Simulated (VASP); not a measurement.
# In2Ni3S2 with r2SCAN: from relaxation to properties, part 2 of 8

What structure and properties does r2SCAN give In2Ni3S2, and how near are they to the measured ones? The start is a computed cell from the Materials Project.

VASP 6.6.1; r2SCAN, spin-polarised from a ferromagnetic start; plane waves and PAW (In_d, Ni, S).

Still holding for the runs below: The k-mesh is coarse for a metal.

So far. Step 2 (Relaxing cell and atoms (r2SCAN)): It ends with a largest force of 0.001 eV/Å and a pressure of 0.07 GPa.

## (3) Single point with fields (r2SCAN)

A single point on the relaxed cell gives a clean self-consistent state, with density, ELF and potential written out.

The input, INCAR:

```
SYSTEM = In2Ni3S2
PREC = Accurate
ENCUT = 400
EDIFF = 1E-06
NELM = 100
ISMEAR = 0
SIGMA = 0.05
LREAL = .FALSE.
ALGO = Normal
METAGGA = R2SCAN
LASPH = .TRUE.
NBANDS = 47
ISPIN = 2
MAGMOM = 0 0 1 1 1 0 0
LMAXMIX = 4
LORBIT = 11
LWAVE = .FALSE.
LCHARG = .TRUE.
ISIF = 2
LELF = .TRUE.
LVHAR = .TRUE.
```

The input, POSCAR:

```
In2Ni3S2
1.0
    2.6834503590      1.5492907871      4.5078474732
   -2.6834503590      1.5492907871      4.5078474732
    0.0000000000     -3.0985815743      4.5078474732
In Ni S
2 3 2
Direct
    0.5000000000      0.5000000000      0.5000000000
    0.0000000000      0.0000000000      0.0000000000
    0.5000000000      0.0000000000      0.0000000000
    0.0000000000      0.5000000000      0.0000000000
    0.0000000000      0.0000000000      0.5000000000
    0.7232349648      0.7232349648      0.7232349648
    0.2767650352      0.2767650352      0.2767650352
```

The input, KPOINTS:

```
Automatic mesh
0
Gamma
5 5 5
0 0 0
```

The projector-augmented-wave data sets are In_d, Ni and S (PBE family, release 64).

Launch:

```sh
$ mpirun -np 4 vasp_std
```

Output:

```text
[banner, memory and clock lines left out]
running    4 mpi-ranks, on    1 nodes
 distrk:  each k-point on    4 cores,    1 groups
 distr:  one band on    1 cores,    4 groups

 POSCAR found type information on POSCAR InNiS
 POSCAR found :  3 types and       7 ions
 [... a notice as in an earlier step ...]

 LDA part: xc-table for (None), standard interpolation
|                                                                             |
|           W    W    AA    RRRRR   N    N  II  N    N   GGGG   !!!           |
|           W    W   A  A   R    R  NN   N  II  NN   N  G    G  !!!           |
|           W    W  A    A  R    R  N N  N  II  N N  N  G       !!!           |
|           W WW W  AAAAAA  RRRRR   N  N N  II  N  N N  G  GGG   !            |
|           WW  WW  A    A  R   R   N   NN  II  N   NN  G    G                |
|           W    W  A    A  R    R  N    N  II  N    N   GGGG   !!!           |
|                                                                             |
|     The number of bands has been changed from the values supplied in        |
|     The orbitals not found in the WAVECAR file will be initialized with     |
|     random numbers, which is usually adequate. For correlated               |
|     calculations, however, you should redo the groundstate calculation.     |
|     I found NBANDS = 47. Now, NBANDS = 48.                                  |
|                                                                             |

 POSCAR, INCAR and KPOINTS ok, starting setup
 FFT: planning ... GRIDC
 FFT: planning ... GRID_SOFT
 FFT: planning ... GRID
 WAVECAR not read
 entering main loop
       N       E                     dE             d eps       ncg     rms          rms(c)
DAV:   1     0.533756247086E+03    0.53376E+03   -0.25605E+04  3656   0.161E+03
DAV:   2    -0.317746454825E+02   -0.56553E+03   -0.53757E+03  3672   0.417E+02
DAV:   3    -0.110391924844E+03   -0.78617E+02   -0.75868E+02  4032   0.171E+02
DAV:   4    -0.114593622585E+03   -0.42017E+01   -0.41712E+01  4384   0.402E+01
DAV:   5    -0.114803287527E+03   -0.20966E+00   -0.20959E+00  5608   0.831E+00    0.243E+01
DAV:   6    -0.109513363495E+03    0.52899E+01   -0.55090E+01  4376   0.104E+02    0.316E+01
DAV:   7    -0.100319471525E+03    0.91939E+01   -0.16996E+01  4632   0.684E+01    0.981E+00
DAV:   8    -0.100523838343E+03   -0.20437E+00   -0.37723E+00  5120   0.207E+01    0.536E+00
DAV:   9    -0.100460652945E+03    0.63185E-01   -0.82544E-01  4544   0.833E+00    0.193E+00
DAV:  10    -0.100465029605E+03   -0.43767E-02   -0.72148E-02  5280   0.241E+00    0.123E+00
DAV:  11    -0.100467434530E+03   -0.24049E-02   -0.16518E-02  4712   0.722E-01    0.850E-01
DAV:  12    -0.100468340618E+03   -0.90609E-03   -0.58903E-03  5592   0.789E-01    0.283E-01
DAV:  13    -0.100468556009E+03   -0.21539E-03   -0.13946E-03  4184   0.272E-01    0.110E-01
DAV:  14    -0.100468583594E+03   -0.27585E-04   -0.93549E-05  5232   0.757E-02    0.723E-02
DAV:  15    -0.100468603566E+03   -0.19972E-04   -0.42205E-05  4576   0.421E-02    0.311E-02
DAV:  16    -0.100468605118E+03   -0.15521E-05   -0.10513E-05  4552   0.248E-02    0.185E-02
DAV:  17    -0.100468604569E+03    0.54910E-06   -0.14419E-06  2944   0.905E-03
   1 F= -.10046860E+03 E0= -.10046685E+03  d E =-.350411E-02  mag=    -0.0182
```

The job ended after 67 s (4 MPI ranks of Intel Xeon 6975P-C (Granite Rapids), shared host; peak memory 0.71 GiB; 4.4 min of CPU time).

OUTCAR, selected parts (step 3):

```text
  LATTYP: Found a trigonal (rhomboedric) cell.
 ALAT       =     5.4700910974
 COS(alpha) =     0.5186865377

The static configuration has the point symmetry D_3d.

 Found     19 irreducible k-points:

   k-points           NKPTS =     19   k-points in BZ     NKDIM =     19   number of bands    NBANDS=     48

   ENCUT  =  400.0 eV  29.40 Ry    5.42 a.u.   8.92  8.92  8.92*2*pi/ulx,y,z

   NELECT =      68.0000    total number of electrons

 E-fermi :   8.5678

 spin component 1
 k-point     1 :       0.0000    0.0000    0.0000
  band No.  band energies     occupation
    ...
     32       7.1428      1.00000
     33       7.1428      1.00000
     34       7.7518      1.00000
     35       8.1871      1.00000
     36       8.1871      1.00000
     37       9.1496      0.00000
     38       9.1855      0.00000
     39      12.6126      0.00000
     40      12.6126      0.00000
     41      13.7244      0.00000
    ...

 k-point     2 :       0.2000    0.0000   -0.0000
  band No.  band energies     occupation
    ...
     31       6.9587      1.00000
     32       7.2257      1.00000
     33       7.5459      1.00000
     34       8.0226      1.00000
     35       8.5383      0.79742
     36       8.6963      0.00014
     37       9.5269      0.00000
     38      10.4791      0.00000
     39      12.5192      0.00000
     40      12.7231      0.00000
    ...

 k-point     3 :       0.4000    0.0000    0.0000
  band No.  band energies     occupation
    ...
     30       6.8741      1.00000
     31       7.1040      1.00000
     32       7.1087      1.00000
     33       8.1527      1.00000
     34       8.2151      1.00000
     35       9.0331      0.00000
     36       9.7825      0.00000
     37      10.0538      0.00000
     38      11.8716      0.00000
     39      11.9125      0.00000
    ...

 k-point     4 :       0.2000    0.2000   -0.0000
  band No.  band energies     occupation
    ...
     30       6.9389      1.00000
     31       7.1479      1.00000
     32       7.1929      1.00000
     33       7.3776      1.00000
     34       7.8316      1.00000
     35       8.8344      0.00000
     36       9.2977      0.00000
     37       9.7198      0.00000
     38      10.5358      0.00000
     39      11.9494      0.00000
    ...

  Total        0.0121668      0.0121668      0.0201960      0.0000000     -0.0000000      0.0000000
  in kB        0.1733569      0.1733569      0.2877584      0.0000000     -0.0000000      0.0000000
  external PRESSURE =       0.2114907 kB  Pullay stress =       0.0000000 kB

  energy-cutoff  :      400.00
  volume of cell :      112.45
      direct lattice vectors                 reciprocal lattice vectors
     2.683450359  1.549290787  4.507847473     0.186327278  0.107576104  0.073945122
    -2.683450359  1.549290787  4.507847473    -0.186327278  0.107576104  0.073945122
     0.000000000 -3.098581574  4.507847473     0.000000000 -0.215152208  0.073945122

 POSITION                                       TOTAL-FORCE (eV/Angst)
 -----------------------------------------------------------------------------------
      0.00000     -0.00000      6.76177        -0.000000     -0.000000     -0.000000
      0.00000      0.00000      0.00000        -0.000000      0.000000     -0.000000
      1.34173      0.77465      2.25392        -0.000000      0.000000     -0.000000
     -1.34173      0.77465      2.25392         0.000000      0.000000     -0.000000
      0.00000     -1.54929      2.25392         0.000000     -0.000000     -0.000000
      0.00000     -0.00000      9.78070        -0.000000     -0.000000      0.001742
      0.00000     -0.00000      3.74284        -0.000000      0.000000     -0.001742
 -----------------------------------------------------------------------------------
    total drift:                                0.000000      0.000000     -0.000000

  FREE ENERGIE OF THE ION-ELECTRON SYSTEM (eV)
  ---------------------------------------------------
  free  energy   TOTEN  =      -100.4686045693 eV

  energy  without entropy=     -100.4651004563  energy(sigma->0) =     -100.46685251

 magnetization (x)
# of ion       s       p       d       tot
------------------------------------------
    1       -0.002   0.001   0.000  -0.001
    2        0.000   0.000   0.000   0.000
    3       -0.000   0.000  -0.006  -0.005
    4       -0.000   0.000  -0.006  -0.005
    5       -0.000   0.000  -0.006  -0.005
    6       -0.000  -0.001   0.000  -0.001
    7       -0.000  -0.001   0.000  -0.001
--------------------------------------------------
tot         -0.002   0.000  -0.017  -0.018

[... 3 parts as in an earlier step ...]

[... 11 further parts left out ...]
```

With spin, VASP writes an ELF for each channel.

This step gave:

```
SCF cycles                                        : 17
bands                                             : 48
free energy (TOTEN)                               : -100.4686 eV
energy at zero smearing                           : -100.4669 eV
pressure                                          : 0.02115 GPa
moment of the cell, from the last line of the log : -0.0182 μB
```

Valence electrons inside each PAW sphere by angular momentum. Sphere charges, by row:

| atom | s (e) | p (e) | d (e) | tot (e) |
| --- | --- | --- | --- | --- |
| In1 | 0.922 | 0.624 | 9.885 | 11.43 |
| In2 | 0.9 | 0.581 | 9.885 | 11.37 |
| Ni3 | 0.456 | 0.564 | 8.484 | 9.503 |
| Ni4 | 0.456 | 0.564 | 8.484 | 9.503 |
| Ni5 | 0.456 | 0.564 | 8.484 | 9.503 |
| S6 | 1.331 | 2.382 | 0 | 3.713 |
| S7 | 1.331 | 2.382 | 0 | 3.713 |

Spin density in the ac plane of the conventional cell at fractional y = 0.000, with atoms of In and Ni and S within 0.2 Å of it.

Values in units of 1e-3 e/Å³, 24 rows by 15 columns, each cell a mean:
```
 0.0  0.0  0.0  0.0  0.0  0.0 -0.1 -0.1 -0.1 -0.1  0.0  0.0  0.0  0.0  0.0
 0.1  0.1  0.1  0.1  0.0  0.0  0.0  0.0  0.0  0.0  0.0  0.1  0.1  0.1  0.1
 0.1  0.1  0.1  0.1  0.1  0.1  0.1  0.1  0.1  0.1  0.1  0.1  0.1  0.1  0.1
 0.1  0.0  0.0 -0.4 -0.5 -0.1  0.1  0.2  0.1  0.0 -0.3 -0.5 -0.2  0.0  0.1
 0.0  0.0  0.0  0.0 -0.2 -0.1  0.1  0.2  0.2  0.0 -0.1 -0.1  0.0  0.0  0.0
 0.1  0.1  0.1  0.1  0.1  0.1  0.1  0.1  0.1  0.1  0.1  0.1  0.1  0.1  0.1
 0.2 -0.4 -0.4 -0.1  0.0  0.0  0.0  0.0  0.0  0.0  0.0 -0.1 -0.3 -0.5 -0.1
 0.5 -0.2 -0.3 -0.2 -0.1  0.0  0.0  0.0  0.0  0.0 -0.1 -0.1 -0.3 -0.3  0.2
 0.2  0.1  0.0 -0.1  0.0  0.0  0.0  0.0  0.0  0.0  0.0  0.0 -0.1  0.0  0.1
-0.1 -0.1  0.0  0.0  0.0  0.0  0.1  0.1  0.1  0.0  0.0  0.0  0.0 -0.1 -0.1
-0.1 -0.2 -0.1  0.0  0.1  0.1 -0.2 -2.0 -0.9  0.1  0.1  0.0 -0.1 -0.2 -0.1
 0.5  0.0 -0.2  0.0  0.0 -0.7 -3.8 -9.1 -6.4 -1.8 -0.1  0.1 -0.1 -0.2  0.3
 0.4 -0.1 -0.2  0.0  0.0 -0.3 -2.2 -7.3 -4.5 -0.9  0.0  0.1 -0.1 -0.2  0.2
-0.2 -0.2 -0.1  0.0  0.1  0.1  0.0 -0.6 -0.2  0.1  0.1  0.0  0.0 -0.2 -0.2
 0.0  0.0  0.0  0.0  0.0  0.0  0.0  0.1  0.0  0.0  0.0  0.0  0.0  0.0  0.0
 0.3  0.1 -0.1 -0.1 -0.1  0.0  0.0  0.0  0.0  0.0  0.0 -0.1 -0.1  0.0  0.2
 0.4 -0.4 -0.5 -0.2 -0.1  0.0  0.0  0.0  0.0  0.0  0.0 -0.1 -0.3 -0.5  0.0
 0.2 -0.2 -0.3 -0.1  0.0  0.0  0.0  0.1  0.1  0.0  0.0  0.0 -0.2 -0.3  0.0
 0.1  0.1  0.1  0.1  0.1  0.1  0.1  0.1  0.1  0.1  0.1  0.1  0.1  0.1  0.1
 0.0  0.0  0.0 -0.2 -0.4 -0.1  0.1  0.2  0.2  0.0 -0.3 -0.3 -0.1  0.0  0.0
 0.1  0.1  0.0 -0.2 -0.3 -0.1  0.1  0.1  0.1  0.0 -0.2 -0.3 -0.1  0.0  0.1
 0.1  0.1  0.1  0.1  0.1  0.1  0.0  0.0  0.0  0.0  0.1  0.1  0.1  0.1  0.1
 0.0  0.1  0.1  0.0  0.0  0.0  0.0 -0.1  0.0  0.0  0.0  0.0  0.1  0.1  0.0
-0.1  0.0  0.0  0.0  0.0 -0.1 -0.1 -0.1 -0.1 -0.1  0.0  0.0  0.0  0.0  0.0
```
Columns run along a (5.4 Å), rows up along c (13.5 Å), edges of the conventional cell, whose origin can differ from the input's. Atoms in or near the plane, at fractional coordinates: In at (0.00, 0.50), In at (0.00, 0.00), Ni at (0.50, 0.50), S at (0.00, 0.72), S at (0.00, 0.28).

ELF of down spins in the ac plane of the conventional cell at fractional y = 0.000, with atoms of In and Ni and S within 0.2 Å of it. It is the smooth field of the valence electrons, not physical close to the nuclei.

Ten even steps from '_' (0.01) to '@' (0.86), each cell a mean:
```
__..--::..____________..::::__
------::::............::------
----::::::::::::::::::::::----
::::::..::::::----::::..::::::
++==--::::::--==--::::::::==++
##%%##==::::::--::::::--**%%##
==%%@@##--............++%%@@**
@@@@@@++..____....____--##@@@@
%%##==..__....::::..____--**%%
::....__....::--::::........::
::::::::::::::....::::::::::::
....----::..______..::----::__
__..----::::______..::----::__
::::::::::::::::::::::::::::::
--::..____..::----::..__..::--
@@@@**::____........__..==%%@@
%%@@@@**::____..____..==%%@@%%
==%%@@**--..........::==%%@@**
##%%**--::::------::::::==##%%
==--::::::::--==--::::::::::==
::::::::::::::----::::::::::::
------::::::::::::::::::------
::----::..............::::--::
__..::::..____________..::::__
```
Columns run along a (5.4 Å), rows up along c (13.5 Å), edges of the conventional cell, whose origin can differ from the input's. Atoms in or near the plane, at fractional coordinates: In at (0.00, 0.50), In at (0.00, 0.00), Ni at (0.50, 0.50), S at (0.00, 0.72), S at (0.00, 0.28).

Electrostatic potential energy in the ac plane of the conventional cell at fractional y = 0.000, with atoms of In and Ni and S within 0.2 Å of it. With pseudopotentials it is smooth inside the atoms' cores, unlike the true potential.

Values in eV, 24 rows by 15 columns, each cell a mean:
```
-80 -63 -27  -4   1   3   3   3   3   3   2  -1 -12 -47 -76
-24 -15  -4   0   2   2   3   3   3   3   2   1  -2  -9 -21
  0   0  -1  -2  -2   0   1   2   2   1  -1  -2  -1   0   0
  1  -1  -5 -11 -11  -5  -1   1   0  -3  -9 -12  -9  -2   1
 -4  -3  -5  -9  -9  -4   0   1   0  -2  -7  -9  -7  -4  -4
-57 -34  -8  -2   0   1   2   2   2   1   0  -1  -4 -20 -49
-88 -71 -20  -1   2   2   2   2   2   2   2   1  -6 -47 -86
-54 -33  -7   1   2   2   1   1   1   2   2   2  -2 -18 -47
 -3  -1   1   3   3   2   2   1   1   2   3   3   2   0  -2
 -3  -1   1   2   3   2   1   0   0   2   2   2   1   0  -2
-43 -29  -9  -1   1  -2 -11 -21 -17  -6   0   0  -3 -19 -38
-86 -72 -33  -5  -2 -13 -53 -81 -72 -28  -5  -2 -16 -55 -84
-80 -63 -27  -4  -2 -10 -40 -68 -57 -21  -4  -1 -12 -47 -76
-25 -15  -4   0   1   0  -5  -9  -7  -2   1   1  -1  -9 -21
  0   0   2   2   3   2   1   1   1   2   3   3   2   1   0
-10  -4   0   2   3   2   1   1   1   2   2   3   2  -2  -8
-73 -50 -12   0   2   2   2   1   1   2   2   2  -3 -30 -67
-87 -68 -19  -1   2   2   2   2   2   2   2   1  -6 -44 -84
-33 -19  -6  -3  -2   0   1   2   2   1  -1  -3  -4 -11 -28
 -1  -2  -6 -11 -11  -5  -1   1   0  -3  -9 -12  -9  -3  -1
  1   0  -4  -9  -9  -4   0   1   0  -2  -7 -10  -6  -2   1
 -2  -1  -1   0   0   1   2   2   2   1   1   0  -1  -1  -2
-43 -28  -9  -1   2   3   3   3   3   3   2   1  -4 -19 -38
-86 -72 -33  -5   1   3   3   3   3   3   2  -1 -16 -55 -84
```
Columns run along a (5.4 Å; values clipped at the 3rd and 97th percentile), rows up along c (13.5 Å), edges of the conventional cell, whose origin can differ from the input's. Atoms in or near the plane, at fractional coordinates: In at (0.00, 0.50), In at (0.00, 0.00), Ni at (0.50, 0.50), S at (0.00, 0.72), S at (0.00, 0.28).

In this run the pressure is 0.02 GPa, small enough to go on.

(Continued in part 3 of 8.)

[Lines on the potential files, build, host, timing and source positions are cut from VASP's logs without a mark.]

[Logs are printed without paths, hosts, clocks, repeated set-up lines and the standing remarks that a program may print on its own settings, such as how far it seeks lower states.]

[Hosts, paths, dates, database ids (printed as entryN), source tags and the programs' standing remarks are cut or masked in the printed files.]

[A measured line is paired with the nearest computed mode of its activity, which favours agreement.]

[In band tables of VASP the shares of atoms and orbitals are scaled to a sum of 1 inside the atoms' spheres.]
